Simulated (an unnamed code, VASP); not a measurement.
# Cross-check of TiAu between VASP and the unnamed code

Aim: how closely do two programs agree when they are given the same cell, functional and k mesh? The cell is taken from a series of runs on this material, whose earlier steps may have relaxed or scaled it; both programs get it as it stands.

Calculated with the unnamed code; plane waves, with VASP 6.6.1 beside it; electric field gradients at PBEsol with D3(BJ).

### Step 1. Set-up

It takes space group Pmma (No. 51, orthorhombic). The conventional cell has a = 4.554 Å, b = 2.809 Å, c = 4.864 Å, α = 90.00°, β = 90.00°, γ = 90.00°. Ti has 8 Au at 2.76 to 2.83 Å and 4 Ti at 2.81 to 2.89 Å nearest. Au has 8 Ti at 2.76 to 2.83 Å and 4 Au at 2.81 to 2.87 Å nearest. Farther neighbours are not listed.

### Step 2. The unnamed code: electric field gradients, PBEsol with D3(BJ)

The unnamed code runs on its default PAW (the set named soft_2) files.

Field gradients test the density near the nuclei, where the PAW reconstruction matters most.

File input.yaml:

```yaml
crystal:
  lattice:
    - [4.5537516112, 0.0, 0.0]
    - [0.0, 2.8089588544, 0.0]
    - [0.0, 0.0, 4.8635001011]
  atoms:
    - { symbol: Ti, position: [0.25, 0.0, 0.8166752463] }
    - { symbol: Ti, position: [0.75, 0.0, 0.1833247537] }
    - { symbol: Au, position: [0.25, 0.5, 0.3211522654] }
    - { symbol: Au, position: [0.75, 0.5, 0.6788477346] }
hamiltonian:
  xc: pbesol
  pseudopotentials: { kind: paw }
  dispersion: d3bj
kpoints:
  mp_grid: { grid: [6, 9, 6] }
scf:
  occupations: { method: methfessel_paxton, width: 0.2 }
  n_extra_bands: 5
output:
  forces: true
  stress: true
  eigenvalues: true
  efg: {}
```

Launch:

```bash
dft run input.yaml --threads 2 --pin off --max-ram 4608MiB --backend cpu --events-out ev --progress --plain --runs-dir out
```

Numbers of over 12 decimals in the logs are rounded to 6 here.

What it wrote:

```text
scf.n_extra_bands = 5 over 31 filled bands (N_el = 62.0): the run solves 36 bands
Au: output.efg is read without spin–orbit coupling, which moves field gradients at and beside such atoms by some per cent and up to a factor of two; PAW files take it under magnetization.noncollinear and magnetization.spin_orbit
Engine: dft, aarch64-unknown-linux-gnu
Pseudopotentials: kind: paw
Pseudopotential: Ti, paw, valence charge 12, recommended cutoff 420 eV (normal), Ti.paw
Pseudopotential: Au, paw, valence charge 19, recommended cutoff 420 eV (normal), Au.paw
Functional definition: PBEsol
  exchange = pbesol_x
  correlation = pbesol_c
Crystal: 4 atoms, lattice volume = 62.210 Å³
Basis set: ecut = 420 eV, 1207 PW (Γ), exchange–correlation on 64×40×72 points (8 copies of the dense FFT grid, shifted against one another)
Bands: 36, of which v1, the nominal top of the filled ones, is band 31 counted from 1 (30 counted from 0)
Symmetry: 8 space group operations
Space group: Pmma (ITA 51), of the structure as read, at distance tolerance 4.0e-5 Å
k-points: 80 of 324
Non-local potential: Ti, projectors of the file, l = 0: 3, l = 1: 2, l = 2: 3, l = 3: 1
Non-local potential: Au, projectors of the file, l = 0: 3, l = 1: 2, l = 2: 2, l = 3: 1
PAW form: soft (Blöchl's): semilocal exchange-correlation on the pseudo side does not see the compensation charge
PAW frozen core: Ti, regenerated for the run's functional, and the local potential with it (the file was generated under x = pbe(κ = 0.804, μ = 0.219515), c = pbe(β = 0.066725))
PAW frozen core: Au, regenerated for the run's functional, and the local potential with it (the file was generated under x = pbe(κ = 0.804, μ = 0.219515), c = pbe(β = 0.066725))
PAW one-centre angular grid: Ti, 590 points (default); XC on 64 Gauss nodes
PAW one-centre angular grid: Au, 590 points (default); XC on 64 Gauss nodes
Initial density: superposition of atomic densities (neutral atoms: chi_scale 0, normalization atom), corrected by the library's trained network
Initial wavefunctions: pseudopotential atomic-orbital guess
Functional: x = pbesol(κ = 0.804, μ = 0.123457), c = pbesol(β = 0.046)
SCF iter   1: F=—  HF=-30966.372173 eV  |F-HF|=—  |Δ(HF+E_count)|=         —  Δρ=9.07e-3  dr2=4.03e-2  ethr=1.77e-3  ⟨swp⟩=3.3  Hψ=8291  notcnv=0
preconditioner: auto → Kerker (q_TF=auto, 2.727 Å⁻¹)  [metal: Δε(μ)=0.009 eV  Ē_g=5.708 eV  σ=0.200 eV  W_gap=0.04  n_scr=20 (ndim 8)  ℏωp=25.8 eV  f_vac=0.000  D(μ)=4.86/eV (n_scr^D=54)]
SCF iter   2: F=—  HF=-30966.364421 eV  |F-HF|=—  |Δ(HF+E_count)|=   7.75e-3  S|Δr|=    0.00e0  Δρ=4.31e-3  dr2=1.01e-2  ethr=6.49e-5  ⟨swp⟩=2.6  Hψ=5123  notcnv=0
SCF iter   3: F=—  HF=-30966.361916 eV  |F-HF|=—  |Δ(HF+E_count)|=   2.51e-3  S|Δr|=    0.00e0  Δρ=9.77e-4  dr2=1.03e-3  ethr=1.63e-5  ⟨swp⟩=2.0  Hψ=4039  notcnv=0
SCF iter   4: F=—  HF=-30966.361702 eV  |F-HF|=—  |Δ(HF+E_count)|=   2.14e-4  S|Δr|=    0.00e0  Δρ=2.13e-4  dr2=6.35e-5  ethr=1.67e-6  ⟨swp⟩=2.0  Hψ=4088  notcnv=0
SCF iter   5: F=—  HF=-30966.361635 eV  |F-HF|=—  |Δ(HF+E_count)|=   6.72e-5  S|Δr|=    0.00e0  Δρ=5.68e-5  dr2=1.88e-6  ethr=1.02e-7  ⟨swp⟩=2.0  Hψ=4065  notcnv=0
SCF iter   6: F=—  HF=-30966.361635 eV  |F-HF|=—  |Δ(HF+E_count)|=   2.41e-7  S|Δr|=    0.00e0  Δρ=1.53e-5  dr2=1.54e-7  ethr=3.03e-9  ⟨swp⟩=2.0  Hψ=4196  notcnv=0
SCF iter   7: F=-30966.361635 eV  HF=-30966.361635 eV  |F-HF|=2.14e-9  |Δ(HF+E_count)|=   2.69e-8  S|Δr|=    0.00e0  Δρ=4.02e-6  dr2=8.61e-9  ethr=1.61e-10  ⟨swp⟩=4.5  Hψ=9872  notcnv=0
the search or the solves at the SCF's close seem to have found levels that the self-consistency loop had missed (the run counts 1). By its estimate they hold under 1e-12 electrons; where the run keeps them, the occupations were computed again with them
SCF 1 converged in 7 iterations: F = -30966.361635 eV  dr2 = 8.61e-9
  greatest PAW one-centre occupation: 1.001 electrons in one spin orbital (limit 2), on the Au atom at site 3 (counted from 0), in its partial waves of l = 0
SCF converged after 7 iterations
Stability not checked: this state was not tested for a lower state beside it, because cold or Methfessel-Paxton smearing, or corrected tetrahedra, fill the levels in a way that the test cannot read (fill_not_monotonic; see scf.lower_state_search)
Free energy (F): -30966.361635 eV
Harris-Foulkes:  -30966.361635 eV  (|F-HF|=2.14e-9)
Internal energy: -30966.357927 eV  (E = F + TS)
E sigma→0 (E₀):  -30966.360708 eV
Entropy (-TS):   -0.003708 eV (-0.927 meV/atom)
Fermi energy:    19.388135 eV
--- Per-component energies (eV) ---
  E_band       = -679.430573
  E_kinetic    = 1759.103040
  E_local      = -4980.929787  (includes V_loc(G=0)·N_el)
  E_nonlocal   = 166.278492
  E_hartree    = 2119.468293
  E_xc         = -652.391564
  E_vxc        = -800.029532  (∫ρ·V_xc dr)
  E_paw        = -21172.484440  (= ΣΔE_a)
  E_vpaw       = -1062.788768  (= ΣTr[D̂ρ^β])
  E_aug_tail   = 0.002975  (compensation charges beyond the density's cutoff)
  E_ewald      = -8203.588870
  E_disp       = -2.713792  (pairwise vdW)
  E_core_change = 0.897727  (= ΣΔE_core)
  E_smearing   = -0.003708  (= −TS)
  E_closure    = -0.000000  (closes the sum)
  Σ components = -30966.361635   (vs F -30966.361635, Δ=0.00e0)
--- Forces (eV/Å), atoms counted from 1 ---
  atom   1  Ti     0.00000000     0.00000000    -0.00810707
  atom   2  Ti     0.00000000     0.00000000     0.00810707
  atom   3  Au     0.00000000     0.00000000    -0.00606054
  atom   4  Au     0.00000000     0.00000000     0.00606054
  max |Σ_I F_I| component: 0.00e0 eV/Å
--- Stress (GPa, compression-positive) ---
        0.453517       0.000000       0.000000
        0.000000       0.358325       0.000000
        0.000000       0.000000       0.464253
  P = ⅓ Tr σ = 0.4254 GPa (4.254 kbar)
--- PAW observables at the nuclei: V_zz in 10²¹ V/m², potentials from the cell's mean, atoms counted from 1 ---
  atom   1  Ti V_zz =    +0.685630   η = 0.7856   by run symmetry: allowed
            electrostatic potential = -2539.124602 V   contact ρ = none
  atom   2  Ti V_zz =    +0.685630   η = 0.7856   by run symmetry: allowed
            electrostatic potential = -2539.124602 V   contact ρ = none
  atom   3  Au V_zz =    +5.728669   η = 0.2746   by run symmetry: allowed
            electrostatic potential = -16459.117214 V   contact ρ = none
  atom   4  Au V_zz =    +5.728669   η = 0.2746   by run symmetry: allowed
            electrostatic potential = -16459.117214 V   contact ρ = none
--- Band table (eV; the first three rows and the last of 80) ---
  k-point 0: bands = [... 27 lower, 16.1548, 17.8549, 18.7593, 18.9907, 19.2276, 19.4606, 21.1473, 21.6995, ... 1 higher]
  k-point 1: bands = [... 27 lower, 15.7389, 17.8495, 18.6810, 18.9225, 19.1584, 19.3862, 21.5576, 21.6181, ... 1 higher]
  k-point 2: bands = [... 27 lower, 15.3633, 17.8210, 18.6029, 18.8051, 19.0146, 19.2550, 20.5781, 21.3368, ... 1 higher]
  k-point 79: bands = [... 27 lower, 17.7548, 19.0906, 19.0906, 19.9388, 19.9388, 20.2900, 20.2900, 21.6071, ... 1 higher]
```

It took 4.7 s on 2 threads of Arm Neoverse V2, shared host; peak memory 0.5 GiB.

The run ends at a pressure of 0.43 GPa, with forces up to 0.0081 eV/Å.

### Step 3. VASP: electric field gradients, PBEsol with D3(BJ)

The same cell, functional, mesh and smearing now go to VASP, with its own data sets and cutoff.

Lines of VASP's logs that name or quote its potential files are left out.

File INCAR:

```
SYSTEM = TiAu
PREC = Accurate
ENCUT = 620
EDIFF = 1E-06
NELM = 100
ISMEAR = 1
SIGMA = 0.2
LREAL = .FALSE.
ALGO = Normal
GGA = PS
IVDW = 12
NBANDS = 38
LORBIT = 11
LWAVE = .FALSE.
LCHARG = .FALSE.
KPAR = 2
ISIF = 2
LEFG = .TRUE.
LASPH = .TRUE.
```

File POSCAR:

```
TiAu
1.0
    4.5537516112      0.0000000000      0.0000000000
    0.0000000000      2.8089588544      0.0000000000
    0.0000000000      0.0000000000      4.8635001011
Ti Au
2 2
Direct
    0.2500000000      0.0000000000      0.8166752463
    0.7500000000      0.0000000000      0.1833247537
    0.2500000000      0.5000000000      0.3211522654
    0.7500000000      0.5000000000      0.6788477346
```

File KPOINTS:

```
Automatic mesh
0
Gamma
6 9 6
0 0 0
```

The projector-augmented-wave data sets are Ti_sv_GW and Au_sv_GW (PBE family, release 64).

Launch:

```bash
mpirun -np 2 vasp_std
```

What it wrote:

```text
[banner, memory and clock lines left out]
running    2 mpi-ranks, on    1 nodes
 distrk:  each k-point on    1 cores,    2 groups
 distr:  one band on    1 cores,    1 groups

 POSCAR found type information on POSCAR TiAu
 POSCAR found :  2 types and       4 ions
|                                                                             |
|               ----> ADVICE to this user running VASP <----                  |
|                                                                             |
|     You enforced a specific xc type in the INCAR file but a different       |
|     [... a line on the potential file left out ...]
|     I HOPE YOU KNOW WHAT YOU ARE DOING!                                     |
|                                                                             |

 LDA part: xc-table for (Slater+PW92), standard interpolation
 POSCAR, INCAR and KPOINTS ok, starting setup
 FFT: planning ... GRIDC
 FFT: planning ... GRID_SOFT
 FFT: planning ... GRID
 WAVECAR not read
 entering main loop
       N       E                     dE             d eps       ncg     rms          rms(c)
DAV:   1     0.203465086249E+04    0.20347E+04   -0.33076E+04  6984   0.278E+03
DAV:   2     0.335095971668E+03   -0.16996E+04   -0.16552E+04  8024   0.143E+03
DAV:   3     0.133365334681E+02   -0.32176E+03   -0.30782E+03 10926   0.786E+02
DAV:   4    -0.298117780145E+02   -0.43148E+02   -0.39428E+02 12088   0.283E+02
DAV:   5    -0.354505599273E+02   -0.56388E+01   -0.53184E+01 12008   0.943E+01    0.201E+01
DAV:   6    -0.297607891198E+02    0.56898E+01   -0.41111E+01 11400   0.828E+01    0.201E+01
DAV:   7    -0.293920312898E+02    0.36876E+00   -0.73408E+00 12104   0.376E+01    0.484E+00
DAV:   8    -0.293984021602E+02   -0.63709E-02   -0.14103E+00 11760   0.133E+01    0.511E+00
DAV:   9    -0.294183009904E+02   -0.19899E-01   -0.40719E-01 10488   0.680E+00    0.105E+00
DAV:  10    -0.294272010245E+02   -0.89000E-02   -0.14544E-01 11528   0.293E+00    0.165E-01
DAV:  11    -0.294323861676E+02   -0.51851E-02   -0.50676E-02 12128   0.132E+00    0.200E-01
DAV:  12    -0.294343546068E+02   -0.19684E-02   -0.19284E-02 12144   0.594E-01    0.190E-02
DAV:  13    -0.294351205256E+02   -0.76592E-03   -0.75107E-03  8368   0.310E-01    0.507E-02
DAV:  14    -0.294354225705E+02   -0.30204E-03   -0.29929E-03  8032   0.170E-01    0.136E-02
DAV:  15    -0.294355376199E+02   -0.11505E-03   -0.11418E-03  7216   0.106E-01    0.106E-02
DAV:  16    -0.294355829427E+02   -0.45323E-04   -0.45114E-04  6592   0.616E-02    0.582E-03
DAV:  17    -0.294356020814E+02   -0.19139E-04   -0.19027E-04  6480   0.396E-02    0.411E-03
DAV:  18    -0.294356105603E+02   -0.84789E-05   -0.84819E-05  6400   0.281E-02    0.150E-03
DAV:  19    -0.294356140082E+02   -0.34479E-05   -0.34460E-05  6312   0.192E-02    0.131E-03
DAV:  20    -0.294356154360E+02   -0.14278E-05   -0.14259E-05  6120   0.149E-02    0.123E-03
DAV:  21    -0.294356160242E+02   -0.58812E-06   -0.59899E-06  5768   0.114E-02
ion   1
     0.0000000     0.0000000    -0.0000000    -2.9150374    -0.0000000    -1.6399324
     0.0000422     0.0000000    -0.0000000    -2.9150374    -0.0000000    -1.6399324
     0.0000581     0.0000000    -0.0000000    -2.9150374    -0.0000000    -1.6399324
     0.0000800     0.0000000    -0.0000000    -2.9150374    -0.0000000    -1.6399324
     0.0001102     0.0000000    -0.0000000    -2.9150373    -0.0000000    -1.6399324

     0.0000000    -0.0000000    -0.0000000    -5.7017354     0.0000000     1.9859473
     0.0000422    -0.0000000    -0.0000000    -5.7018068     0.0000000     1.9858071
     0.0000581    -0.0000000    -0.0000000    -5.7018516     0.0000000     1.9857212
     0.0000800    -0.0000000    -0.0000000    -5.7019270     0.0000000     1.9855777
     0.0001102    -0.0000000    -0.0000000    -5.7020533     0.0000000     1.9853395

ion   2
     0.0000000     0.0000000    -0.0000000    -2.9150374    -0.0000000    -1.6399324
     0.0000422     0.0000000    -0.0000000    -2.9150374    -0.0000000    -1.6399324
     0.0000581     0.0000000    -0.0000000    -2.9150374    -0.0000000    -1.6399324
     0.0000800     0.0000000    -0.0000000    -2.9150374    -0.0000000    -1.6399324
     0.0001102     0.0000000    -0.0000000    -2.9150373    -0.0000000    -1.6399324

     0.0000000    -0.0000000    -0.0000000    -5.7017354    -0.0000000     1.9859473
     0.0000422    -0.0000000    -0.0000000    -5.7018068    -0.0000000     1.9858071
     0.0000581    -0.0000000    -0.0000000    -5.7018516    -0.0000000     1.9857212
     0.0000800    -0.0000000    -0.0000000    -5.7019270    -0.0000000     1.9855777
     0.0001102    -0.0000000    -0.0000000    -5.7020533    -0.0000000     1.9853395

ion   3
     0.0000000    -0.0000000    -0.0000000    -0.7460212     0.0000000    -1.8919751
     0.0000676    -0.0000000    -0.0000000    -0.7460212     0.0000000    -1.8919751
     0.0000931    -0.0000000    -0.0000000    -0.7460212     0.0000000    -1.8919751
     0.0001282    -0.0000000    -0.0000000    -0.7460212     0.0000000    -1.8919750
     0.0001766    -0.0000000    -0.0000000    -0.7460212     0.0000000    -1.8919750

     0.0000000    -0.0000000    -0.0000000    33.9916164     0.0000000    46.3548121
     0.0000676    -0.0000000    -0.0000000    33.9182710     0.0000000    46.2385449
     0.0000931    -0.0000000    -0.0000000    33.8834731     0.0000000    46.1838429
     0.0001282    -0.0000000    -0.0000000    33.8305353     0.0000000    46.1009100
     0.0001766    -0.0000000    -0.0000000    33.7503457     0.0000000    45.9757179

ion   4
     0.0000000    -0.0000000    -0.0000000    -0.7460212    -0.0000000    -1.8919751
     0.0000676    -0.0000000    -0.0000000    -0.7460212    -0.0000000    -1.8919751
     0.0000931    -0.0000000    -0.0000000    -0.7460212    -0.0000000    -1.8919751
     0.0001282    -0.0000000    -0.0000000    -0.7460212    -0.0000000    -1.8919750
     0.0001766    -0.0000000    -0.0000000    -0.7460212    -0.0000000    -1.8919750

     0.0000000    -0.0000000    -0.0000000    33.9916164    -0.0000000    46.3548121
     0.0000676    -0.0000000    -0.0000000    33.9182710    -0.0000000    46.2385449
     0.0000931    -0.0000000    -0.0000000    33.8834731    -0.0000000    46.1838429
     0.0001282    -0.0000000    -0.0000000    33.8305353    -0.0000000    46.1009100
     0.0001766    -0.0000000    -0.0000000    33.7503457    -0.0000000    45.9757179

   1 F= -.32148611E+02 E0= -.32147397E+02  d E =-.364067E-02
```

(Part 1 of 2 ends here.)

[Lines on the potential files, build, host, timing and source positions are cut from VASP's logs without a mark.]

[Logs are printed without paths, hosts, clocks, repeated set-up lines and the standing remarks that a program may print on its own settings, such as how far it seeks lower states.]

[Hosts, paths, dates, database ids (printed as entryN), source tags and the programs' standing remarks are cut or masked in the printed files.]
